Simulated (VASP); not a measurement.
# SiGe under changes of volume

One of the cells (21.717 Å³/atom); the others are scaled copies at fixed shape and fractional positions:

```xyz
4
Lattice="3.9303 0.0000 0.0000 -1.9652 3.4037 0.0000 0.0000 0.0000 6.4935" Properties=species:S:1:pos:R:3 pbc="T T T"
Ge    0.0000    2.2692    0.0025
Ge    1.9652    1.1346    3.2493
Si    0.0000    2.2692    2.4325
Si    1.9652    1.1346    5.6793
```

The cell comes from a database or a generator and needn't be the stable form of this composition.

* Program: VASP 6.6.1
* Functional: PBE
* Potentials or basis: VASP PAW PBE potentials, release 64 (Ge_d, Si)
* Cutoff: 520 eV
* k mesh: 8 × 8 × 4
* Occupations: fermi-dirac, width 0.05 eV
* Spin: no spin polarisation

```tsv
volume (Å³/atom)	energy over the lowest point (meV/atom)	pressure (GPa)	gap on the mesh (eV)	largest force (eV/Å)
20.014	43.92	8.1	0.35	0.043
20.440	?	?	?	?
20.866	11.98	4.0	0.42	0.024
21.717	0.00	0.6	0.42	0.008
22.143	0.25	-0.8	0.37	0.000
22.569	4.13	-2.1	0.32	0.006
```

Problem. What does the run at 20.440 Å³/atom give?

Solution. Energy over the lowest point 25.18 meV/atom; pressure 6.0 GPa; gap on the mesh 0.38 eV; largest force 0.033 eV/Å.

Worked out: A Birch-Murnaghan fit of order 3 (a polynomial in V^(-2/3)) to the other rows has its minimum at 21.90 Å³/atom with B0 = V·E''(V) = 74 GPa and B' = 4.4 at fixed shape and positions, which overstates the stiffness. It gives 25.18 meV/atom at 20.440 Å³/atom, against the run's 25.18, and -dE/dV = 6.0 GPa, against 6.0. A parabola through the other rows of the gap, of slope 1.82 eV per unit of ln V there, gives 0.40 eV, against the run's 0.38.

Energies are extrapolated to zero smearing.

A mesh can miss the band edges. Spin-orbit coupling on Ge is left out.

Cost: 6 timed runs behind this (PBE equation of state; inputs of 4 atoms) took 30 to 62 s of wall time each (median 59 s), on one MPI rank of Intel Xeon Platinum 8559C (Emerald Rapids). Launch command: `mpirun -np 1 vasp_std > vasp.out`. The hosts were shared with other jobs.
